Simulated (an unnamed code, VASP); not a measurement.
# SnS2 in two plane-wave programs

One calculation is typed for both programs; each brings its own data sets and cutoff. How far apart do they land?

Calculated with the unnamed code; plane waves, with VASP 6.6.1 beside it; relaxation of cell and atoms at LDA.

## Step 1: Set-up

Symmetry: P-3m1, No. 164, trigonal system. Conventional cell: a = 3.639 Å, b = 3.639 Å, c = 5.785 Å, α = 90.00°, β = 90.00°, γ = 120.00°. Nearest to Sn lie 6 S at 2.55 Å. Nearest to S lie 3 Sn at 2.55 Å. Farther neighbours and most contacts between anions are not listed.

As a file:

```xyz
3
Lattice="3.6390 0.0000 0.0000 -1.8195 3.1515 0.0000 0.0000 0.0000 5.7853" Properties=species:S:1:pos:R:3 pbc="T T T"
Sn    0.0000    0.0000    0.0000
S     1.8195    1.0505    1.4538
S     0.0000    2.1010    4.3315
```

## Step 2: VASP: relaxation of cell and atoms, LDA

The relaxed volume is the usual yardstick between codes: its relative difference is about their pressure difference at one cell divided by the bulk modulus.

Lines of VASP's logs that name or quote its potential files are left out.

Contents of INCAR:

```
SYSTEM = SnS2
PREC = Accurate
ENCUT = 520
EDIFF = 1E-06
NELM = 100
ISMEAR = -1
SIGMA = 0.05
LREAL = .FALSE.
ALGO = Normal
GGA = CA
NBANDS = 19
LORBIT = 11
LWAVE = .FALSE.
LCHARG = .FALSE.
KPAR = 2
IBRION = 2
NSW = 60
ISIF = 3
EDIFFG = -0.01
```

Contents of POSCAR:

```
SnS2
1.0
    3.6390000000      0.0000000000      0.0000000000
   -1.8195000000      3.1514664444      0.0000000000
    0.0000000000      0.0000000000      5.7853000000
Sn S
1 2
Direct
    0.0000000000      0.0000000000      0.0000000000
    0.6666666667      0.3333333333      0.2513000000
    0.3333333333      0.6666666667      0.7487000000
```

Contents of KPOINTS:

```
Automatic mesh
0
Gamma
6 6 4
0 0 0
```

PAW data sets: Sn_d and S (PBE family, release 64).

Launch:

```
mpirun -np 2 vasp_std
```

Numbers of over 12 decimals in the logs are rounded to 6 here.

The log of the run:

```text
[banner, memory and clock lines left out]
running    2 mpi-ranks, on    1 nodes
 distrk:  each k-point on    1 cores,    2 groups
 distr:  one band on    1 cores,    1 groups

 POSCAR found type information on POSCAR SnS
 POSCAR found :  2 types and       3 ions
|                                                                             |
|               ----> ADVICE to this user running VASP <----                  |
|                                                                             |
|     You enforced a specific xc type in the INCAR file but a different       |
|     [... a line on the potential file left out ...]
|     I HOPE YOU KNOW WHAT YOU ARE DOING!                                     |
|                                                                             |

 LDA part: xc-table for (Slater(with rela. corr.)+CA(PZ))
 , standard interpolation
 POSCAR, INCAR and KPOINTS ok, starting setup
 FFT: planning ... GRIDC
 FFT: planning ... GRID_SOFT
 FFT: planning ... GRID
 WAVECAR not read
 entering main loop
       N       E                     dE             d eps       ncg     rms          rms(c)
DAV:   1     0.214510979084E+03    0.21451E+03   -0.12382E+04   936   0.165E+03
DAV:   2     0.979408816482E+01   -0.20472E+03   -0.19800E+03   956   0.427E+02
DAV:   3    -0.147811652904E+02   -0.24575E+02   -0.23912E+02  1144   0.123E+02
DAV:   4    -0.156184049078E+02   -0.83724E+00   -0.83513E+00  1087   0.237E+01
DAV:   5    -0.156422226220E+02   -0.23818E-01   -0.23813E-01  1332   0.418E+00    0.828E+00
DAV:   6    -0.151780138316E+02    0.46421E+00   -0.93581E-01  1363   0.119E+01    0.568E+00
DAV:   7    -0.151372106331E+02    0.40803E-01   -0.26385E-01  1238   0.378E+00    0.152E+00
DAV:   8    -0.151330571609E+02    0.41535E-02   -0.25717E-02  1217   0.160E+00    0.665E-01
DAV:   9    -0.151326471630E+02    0.41000E-03   -0.18951E-03  1046   0.348E-01    0.133E-01
DAV:  10    -0.151326360954E+02    0.11068E-04   -0.26010E-04  1245   0.102E-01    0.671E-02
DAV:  11    -0.151326389638E+02   -0.28684E-05   -0.17006E-05  1059   0.268E-02    0.119E-02
DAV:  12    -0.151326391037E+02   -0.13985E-06   -0.91979E-07   642   0.855E-03
   1 F= -.15132639E+02 E0= -.15132639E+02  d E =-.151326E+02
[... from here on, the cycles between the ionic steps are left out ...]
   2 F= -.15133667E+02 E0= -.15133667E+02  d E =-.102801E-02
   3 F= -.15133874E+02 E0= -.15133874E+02  d E =-.123504E-02
   4 F= -.15134600E+02 E0= -.15134600E+02  d E =-.726353E-03
   5 F= -.15134742E+02 E0= -.15134742E+02  d E =-.867570E-03
   6 F= -.15135186E+02 E0= -.15135186E+02  d E =-.444590E-03
   7 F= -.15136023E+02 E0= -.15136023E+02  d E =-.128152E-02
   8 F= -.15135355E+02 E0= -.15135354E+02  d E =-.613182E-03
   9 F= -.15136154E+02 E0= -.15136154E+02  d E =-.141207E-02
  10 F= -.15136377E+02 E0= -.15136376E+02  d E =-.222784E-03
  11 F= -.15136580E+02 E0= -.15136579E+02  d E =-.426051E-03
  12 F= -.15136580E+02 E0= -.15136580E+02  d E =-.426613E-03
 curvature:  -1.61 expect dE=-0.312E-04 dE for cont linesearch -0.101E-05
 ZBRENT: increasing intervall
 opt :   0.6280  next Energy=   -15.136583 (dE=-0.429E-03)
 bond charge predicted
       N       E                     dE             d eps       ncg     rms          rms(c)
DAV:   1    -0.151365824008E+02   -0.18736E-05   -0.28956E-04   915   0.104E-01    0.125E-02
DAV:   2    -0.151365810186E+02    0.13823E-05   -0.20314E-05  1033   0.457E-02    0.653E-03
DAV:   3    -0.151365799902E+02    0.10284E-05   -0.12098E-06   725   0.147E-02    0.326E-03
DAV:   4    -0.151365798033E+02    0.18693E-06   -0.53334E-07   465   0.831E-03
  13 F= -.15136580E+02 E0= -.15136579E+02  d E =-.426015E-03
 curvature:  -4.18 expect dE=-0.115E-03 dE for cont linesearch -0.130E-06
 trial: gam= 0.02110 g(F)=  0.777E-05 g(S)=  0.198E-04 ort =-0.152E-04 (trialstep = 0.276E+00)
 search vector abs. value=  0.302E-04
 reached required accuracy - stopping structural energy minimisation
```

From OUTCAR (step 2):

```text
ion  position               nearest neighbor table
   1  0.000  0.000  0.000-   2 2.55   3 2.55   2 2.55   3 2.55   2 2.55   3 2.55
   2  0.667  0.333  0.251-   1 2.55   1 2.55   1 2.55
   3  0.333  0.667  0.749-   1 2.55   1 2.55   1 2.55

  LATTYP: Found a hexagonal cell.
 ALAT       =     3.6390000000
 C/A-ratio  =     1.5898048915

 Subroutine GETGRP returns: Found 12 space group operations
 (whereof 12 operations were pure point group operations)

The static configuration has the point symmetry D_3d.

 Found     24 irreducible k-points:

   k-points           NKPTS =     24   k-points in BZ     NKDIM =     24   number of bands    NBANDS=     19

   dimension x,y,z NGX =    28 NGY =   28 NGZ =   48
   dimension x,y,z NGXF=    56 NGYF=   56 NGZF=   96

   ENCUT  =  520.0 eV  38.22 Ry    6.18 a.u.   6.77  6.77 10.76*2*pi/ulx,y,z

   NELECT =      26.0000    total number of electrons

 k-points in reciprocal lattice and weights: Automatic mesh
   0.00000000  0.00000000  0.00000000       0.007
   0.16666667 -0.00000000  0.00000000       0.042
   0.33333333  0.00000000  0.00000000       0.042
   0.50000000  0.00000000  0.00000000       0.021
   0.16666667  0.16666667  0.00000000       0.042
   0.33333333  0.16666667  0.00000000       0.083
   0.33333333  0.33333333  0.00000000       0.014
   0.00000000  0.00000000  0.25000000       0.014
   0.16666667 -0.00000000  0.25000000       0.042
[...]
0.33333333  0.16666667  0.50000000       0.083
   0.33333333  0.33333333  0.50000000       0.014

 average (electrostatic) potential at core
       1-101.0696       2 -85.3735       3 -85.3735

 E-fermi :   5.7124

 k-point     1 :       0.0000    0.0000    0.0000
  band No.  band energies     occupation
    ...
      9       4.3017      2.00000
     10       4.3017      2.00000
     11       4.5524      2.00000
     12       4.5524      2.00000
     13       5.1645      1.99997
     14       6.7358      0.00000
     15       8.4058      0.00000
     16      10.3082      0.00000
     17      10.3082      0.00000
     18      14.0711      0.00000
    ...

 k-point     2 :       0.1667   -0.0000    0.0000
  band No.  band energies     occupation
    ...
      9       2.3067      2.00000
     10       3.4738      2.00000
     11       3.4946      2.00000
     12       4.8575      2.00000
     13       5.0897      1.99999
     14       7.7972      0.00000
     15       9.2679      0.00000
     16      10.3135      0.00000
     17      10.7595      0.00000
     18      12.7348      0.00000
    ...

 k-point     3 :       0.3333    0.0000    0.0000
  band No.  band energies     occupation
    ...
      9       0.8813      2.00000
     10       2.0777      2.00000
     11       2.6214      2.00000
     12       4.4661      2.00000
     13       4.8024      2.00000
     14       7.0409      0.00000
     15       9.4945      0.00000
     16      10.9769      0.00000
     17      11.0821      0.00000
     18      12.1781      0.00000
    ...

  Total       -0.0211535     -0.0211535      0.0182819      0.0000000      0.0000000      0.0000000
  in kB       -0.5195312     -0.5195312      0.4490041      0.0000000      0.0000000      0.0000000
  external PRESSURE =      -0.1966861 kB  Pullay stress =       0.0000000 kB

  energy-cutoff  :      520.00
  volume of cell :       65.24
      direct lattice vectors                 reciprocal lattice vectors
     3.638697602 -0.000000000 -0.000000000     0.274823607  0.158669484 -0.000000000
    -1.819348801  3.151204560  0.000000000     0.000000000  0.317338967 -0.000000000
     0.000000000  0.000000000  5.689291788    -0.000000000 -0.000000000  0.175768802

 POSITION                                       TOTAL-FORCE (eV/Angst)
 -----------------------------------------------------------------------------------
     -0.00000      0.00000      0.00000        -0.000000      0.000000      0.000000
      1.81935      1.05040      1.46554         0.000000      0.000000      0.008972
     -0.00000      2.10080      4.22375        -0.000000     -0.000000     -0.008972
 -----------------------------------------------------------------------------------
    total drift:                               -0.000000     -0.000000      0.000000

  FREE ENERGIE OF THE ION-ELECTRON SYSTEM (eV)
  ---------------------------------------------------
  free  energy   TOTEN  =       -15.1365798033 eV

  energy  without entropy=      -15.1365790402  energy(sigma->0) =      -15.13657942

 reached required accuracy - stopping structural energy minimisation

 total charge
# of ion       s       p       d       tot
------------------------------------------
    1        1.030   1.081  10.159  12.271
    2        1.357   2.305   0.000   3.662
    3        1.357   2.305   0.000   3.662
--------------------------------------------------
tot          3.745   5.691  10.159  19.596

[... 3 further parts left out ...]
```

CONTCAR:

```
SnS2
   1.00000000000000
     3.6386976016763017   -0.0000000000000001   -0.0000000000000000
    -1.8193488008381509    3.1512045597696052    0.0000000000000000
     0.0000000000000000    0.0000000000000000    5.6892917879575862
  Sn              S
     1     2
Direct
     0.0000000000000000    0.0000000000000000    0.0000000000000000
     0.6666666667000030    0.3333333332999970    0.2575963907073670
     0.3333333332999970    0.6666666667000030    0.7424036092926328
```

The bonds form layers, held to each other by dispersion, which LDA lacks; its overbinding stands in for it by accident.

## Step 3: unnamed code: relaxation of cell and atoms, LDA

The unnamed code runs on its default PAW (the set named soft_2) files.

The same cell, functional (in two slightly different forms), mesh and smearing now go to the unnamed code, which takes its cutoff from its data sets.

Contents of input.yaml:

```yaml
crystal:
  lattice:
    - [3.639, 0.0, 0.0]
    - [-1.8195, 3.1514664444, 0.0]
    - [0.0, 0.0, 5.7853]
  atoms:
    - { symbol: Sn, position: [0.0, 0.0, 0.0] }
    - { symbol: S, position: [0.6666666667, 0.3333333333, 0.2513] }
    - { symbol: S, position: [0.3333333333, 0.6666666667, 0.7487] }
hamiltonian:
  xc: lda
  pseudopotentials: { kind: paw }
kpoints:
  mp_grid: { grid: [6, 6, 4] }
scf:
  occupations: { method: fermi_dirac, width: 0.05 }
relax:
  f_tol: 0.01
  max_steps: 60
  cell: { stress_tol: 0.05 }
output:
  forces: true
  stress: true
```

Launch:

```
dft run input.yaml --threads 4 --pin off --max-ram 9216MiB --backend cpu --events-out ev --progress --plain --runs-dir out
```

The log of the run:

```text
Engine: dft, aarch64-unknown-linux-gnu
Pseudopotentials: kind: paw
Pseudopotential: Sn, paw, valence charge 14, recommended cutoff 420 eV (normal), Sn.paw
Pseudopotential: S, paw, valence charge 6, recommended cutoff 420 eV (normal), S.paw
Functional definition: SPW92
  exchange = slater_x
  correlation = pw_c
Crystal: 3 atoms, lattice volume = 66.347 Å³
Basis set: ecut = 420 eV, 1291 PW (Γ)
Bands: 17, of which v1, the nominal top of the filled ones, is band 13 counted from 1 (12 counted from 0)
Symmetry: 12 space group operations
Space group: P-3m1 (ITA 164), of the structure as read, at distance tolerance 4.0e-5 Å
k-points: 24 of 144
Non-local potential: Sn, projectors of the file, l = 0: 2, l = 1: 2, l = 2: 2, l = 3: 2
Non-local potential: S, projectors of the file, l = 0: 2, l = 1: 2, l = 2: 2
PAW form: soft (Blöchl's): semilocal exchange-correlation on the pseudo side does not see the compensation charge
PAW frozen core: Sn, regenerated for the run's functional, and the local potential with it (the file was generated under x = pbe(κ = 0.804, μ = 0.219515), c = pbe(β = 0.066725))
PAW frozen core: S, regenerated for the run's functional, and the local potential with it (the file was generated under x = pbe(κ = 0.804, μ = 0.219515), c = pbe(β = 0.066725))
PAW one-centre angular grid: Sn, 590 points (default); XC on 64 Gauss nodes
PAW one-centre angular grid: S, 110 points (default); XC on 64 Gauss nodes
Initial density: superposition of atomic densities (neutral atoms: chi_scale 0, normalization atom), corrected by the library's trained network
Initial wavefunctions: pseudopotential atomic-orbital guess
Functional: x = slater, c = lda
SCF iter   1: F=—  HF=-7619.803712 eV  |F-HF|=—  |Δ(HF+E_count)|=         —  Δρ=7.54e-3  dr2=3.85e-2  ethr=1.77e-3  ⟨swp⟩=6.2  Hψ=2403  notcnv=0
preconditioner: auto → Resta (q_TF=auto, 2.334 Å⁻¹)  ε∞=3.1  [insulator: Δε(μ)=1.157 eV  Ē_g=15.995 eV  σ=0.050 eV  W_gap=1.00  n_scr=22 (ndim 8)  ℏωp=23.2 eV  f_vac=0.019  D(μ)=0.00/eV (n_scr^D=0)  ε∞_Penn≈3.1]
SCF iter   2: F=—  HF=-7619.791968 eV  |F-HF|=—  |Δ(HF+E_count)|=   1.17e-2  Δρ=3.42e-3  dr2=5.17e-3  ethr=1.48e-4  ⟨swp⟩=2.1  Hψ=711  notcnv=0
SCF iter   3: F=—  HF=-7619.790385 eV  |F-HF|=—  |Δ(HF+E_count)|=   1.58e-3  Δρ=7.01e-4  dr2=2.62e-4  ethr=1.99e-5  ⟨swp⟩=2.0  Hψ=547  notcnv=0
SCF iter   4: F=—  HF=-7619.790348 eV  |F-HF|=—  |Δ(HF+E_count)|=   3.67e-5  Δρ=1.99e-4  dr2=2.90e-5  ethr=1.01e-6  ⟨swp⟩=2.2  Hψ=700  notcnv=0
SCF iter   5: F=—  HF=-7619.790346 eV  |F-HF|=—  |Δ(HF+E_count)|=   2.22e-6  Δρ=4.17e-5  dr2=1.51e-6  ethr=1.12e-7  ⟨swp⟩=2.5  Hψ=636  notcnv=0
SCF iter   6: F=—  HF=-7619.790347 eV  |F-HF|=—  |Δ(HF+E_count)|=   3.08e-7  Δρ=1.39e-5  dr2=1.49e-7  ethr=5.80e-9  ⟨swp⟩=2.0  Hψ=720  notcnv=0
SCF iter   7: F=-7619.790347 eV  HF=-7619.790347 eV  |F-HF|=5.11e-9  |Δ(HF+E_count)|=   1.77e-8  Δρ=3.10e-6  dr2=7.86e-9  ethr=3.85e-10  ⟨swp⟩=4.8  Hψ=1363  notcnv=0
SCF 1 converged in 7 iterations: F = -7619.790347 eV  dr2 = 7.86e-9
  greatest PAW one-centre occupation: 0.995 electrons in one spin orbital (limit 2), on the Sn atom at site 0 (counted from 0), in its partial waves of l = 2
relax step   1: F+E_penalty+E_count = -7619.79034656 eV  Δ(F+E_penalty+E_count) = +0.000e0 eV  max|allowed force component| = 1.320e-1 eV/Å  Δτ_max = 0.0000 Å  P = +0.108 GPa  Ω = 66.347 Å³  (7 SCF iters, dr2 threshold 1.00e-7 eV, accepted)
[...]
relax step   2: F+E_penalty+E_count = -7619.78365446 eV  Δ(F+E_penalty+E_count) = +6.692e-3 eV  max|allowed force component| = 2.581e-1 eV/Å  Δτ_max = 0.0628 Å  P = -0.055 GPa  Ω = 64.299 Å³  energy of the carried Pulay correction = +6.447e-4 eV  (6 SCF iters, dr2 threshold 3.00e-7 eV, rejected (line search))
[...]
relax step   3: F+E_penalty+E_count = -7619.79359115 eV  Δ(F+E_penalty+E_count) = -3.245e-3 eV  max|allowed force component| = 3.822e-3 eV/Å  Δτ_max = 0.0247 Å  P = -0.052 GPa  Ω = 65.571 Å³  energy of the carried Pulay correction = +2.420e-4 eV  (8 SCF iters, accepted)
[...]
relax step   4: F+E_penalty+E_count = -7619.79398562 eV  Δ(F+E_penalty+E_count) = -3.945e-4 eV  max|allowed force component| = 5.901e-3 eV/Å  Δτ_max = 0.0079 Å  P = +0.000 GPa  Ω = 65.242 Å³  energy of the carried Pulay correction = +3.452e-4 eV  (4 SCF iters, dr2 threshold 8.38e-8 eV, accepted)
[...]
relax step   5: F+E_penalty+E_count = -7619.79408179 eV  Δ(F+E_penalty+E_count) = -9.616e-5 eV  max|allowed force component| = 2.263e-3 eV/Å  Δτ_max = 0.0030 Å  P = +0.009 GPa  Ω = 65.125 Å³  energy of the carried Pulay correction = +3.822e-4 eV  (4 SCF iters, dr2 threshold 2.72e-8 eV, accepted)
[...]
relax step   6: F+E_penalty+E_count = -7619.79372425 eV  Δ(F+E_penalty+E_count) = +3.575e-4 eV  max|allowed force component| = 2.006e-3 eV/Å  Δτ_max = 0.0000 Å  P = +0.007 GPa  Ω = 65.125 Å³  stress off target by 1.88e-2 GPa  SCF on the basis re-selected at this cell (its energy is not comparable with the rows above)  (5 SCF iters)
basis re-selected at this cell: Δ(F+E_penalty+E_count) = +3.575e-4 eV, ΔP = -0.002 GPa vs the last step (what re-selecting the basis moved, of the pressure what is left beyond the Pulay correction that the steps carried, after the strain that the cell walked since its last selection, with what the two solves' SCF thresholds leave and, on support functions, any second-order correction that the steps lacked; it is no m [...]
SCF converged after 5 iterations
Free energy (F): -7619.793724 eV
Harris-Foulkes:  -7619.793724 eV  (|F-HF|=7.28e-12)
Internal energy: -7619.793723 eV  (E = F + TS)
E sigma→0 (E₀):  -7619.793724 eV
Entropy (-TS):   -0.000001 eV (-0.000 meV/atom)
Fermi energy:    7.601557 eV
--- Per-component energies (eV) ---
  E_band       = -110.637746
  E_kinetic    = 403.346031
  E_local      = -1497.617191  (includes V_loc(G=0)·N_el)
  E_nonlocal   = 33.363007
  E_hartree    = 799.144114
  E_xc         = -570.060464
  E_vxc        = -272.710738  (∫ρ·V_xc dr)
  E_paw        = -5138.384157  (= ΣΔE_a)
  E_vpaw       = -375.307059  (= ΣTr[D̂ρ^β])
  E_aug_tail   = 0.000002  (compensation charges beyond the density's cutoff)
  E_ewald      = -1650.316360
  E_core_change = 0.731293  (= ΣΔE_core)
  E_smearing   = -0.000001  (= −TS)
  E_closure    = -0.000000  (closes the sum)
  Σ components = -7619.793724   (vs F -7619.793724, Δ=0.00e0)
--- Forces (eV/Å), atoms counted from 1 ---
  atom   1  Sn     0.00000000     0.00000000     0.00000000
  atom   2  S      0.00000000     0.00000000    -0.00200607
  atom   3  S      0.00000000    -0.00000000     0.00200607
  max |Σ_I F_I| component: 3.70e-17 eV/Å
--- Stress (GPa, compression-positive) ---
        0.018783      -0.000000      -0.000000
        0.000000       0.018783      -0.000000
       -0.000000      -0.000000      -0.018019
  P = ⅓ Tr σ = 0.0065 GPa (0.065 kbar)
--- Relaxed structure (5 steps of the walk, 4 accepted, 1 SCFs on fresh bases) ---
  F+E_penalty+E_count = -7619.79372425 eV   max|allowed force component| = 2.006e-3 eV/Å   (the final SCF, on the basis selected at the relaxed cell)
  cell:  # Å, volume = 65.1250 Å³
    - [3.633861, 0, -4.592324145129442e-18]
    - [-1.816931, 3.147016, 2.2961620725647234e-18]
    - [-7.300899389034761e-18, 0, 5.694829]
  atoms:
    - { symbol: Sn, position: [0, 0, 0] }
    - { symbol: S, position: [0.666667, 0.333333, 0.257438] }
    - { symbol: S, position: [0.333333, 0.666667, 0.742562] }
```

It took 3.3 s on 4 threads of Arm Neoverse V1, shared host; peak memory 0.35 GiB; 9.7 s of CPU time.

## Step 4: Side by side

Known differences besides the potentials themselves: the two LDA forms differ slightly; both relaxations stop at a tolerance, which leaves soft axes loose, and VASP keeps its plane-wave basis; the cutoff is 420 eV in the unnamed code and 520 eV in VASP; the unnamed code makes its cores anew for this functional, VASP keeps those of its PBE data sets; VASP's log shows a relativistic correction to its local exchange, the unnamed code's none; the unnamed code adds a Pulay correction to the stress that steers its cell, VASP none. Total energies have different zeros and are not compared.

The two programs side by side:

| quantity | unnamed code | VASP | difference |
| --- | --- | --- | --- |
| volume (Å³) | 65.13 | 65.24 | -0.17 % |
| edge a after relaxation, in the typed setting (Å) | 3.634 | 3.639 | -0.13 % |
| edge c after relaxation, in the typed setting (Å) | 5.695 | 5.689 | +0.10 % |

The walks stopped with 0.01 GPa left in the unnamed code and -0.02 GPa in VASP; each walk ends within a tolerance, so the volume difference is uncertain by about these residues over the bulk modulus, most in soft cells.

## Step 5: Summary of results

* difference in volume (relaxation of cell and atoms, LDA): -0.17 %

The difference in volume is -0.17 % (relaxation of cell and atoms, LDA), within the 1.2 % picked in this series as the mark of a large difference, as far as the stopping tolerances let one tell. Such differences can come from data sets, numerical settings and the points named under the comparisons, not from the functional's error against experiment.

[Lines on the potential files, build, host, timing and source positions are cut from VASP's logs without a mark.]

[Logs are printed without paths, hosts, clocks, repeated set-up lines and the standing remarks that a program may print on its own settings, such as how far it seeks lower states.]

[Hosts, paths, dates, database ids (printed as entryN), source tags and the programs' standing remarks are cut or masked in the printed files.]
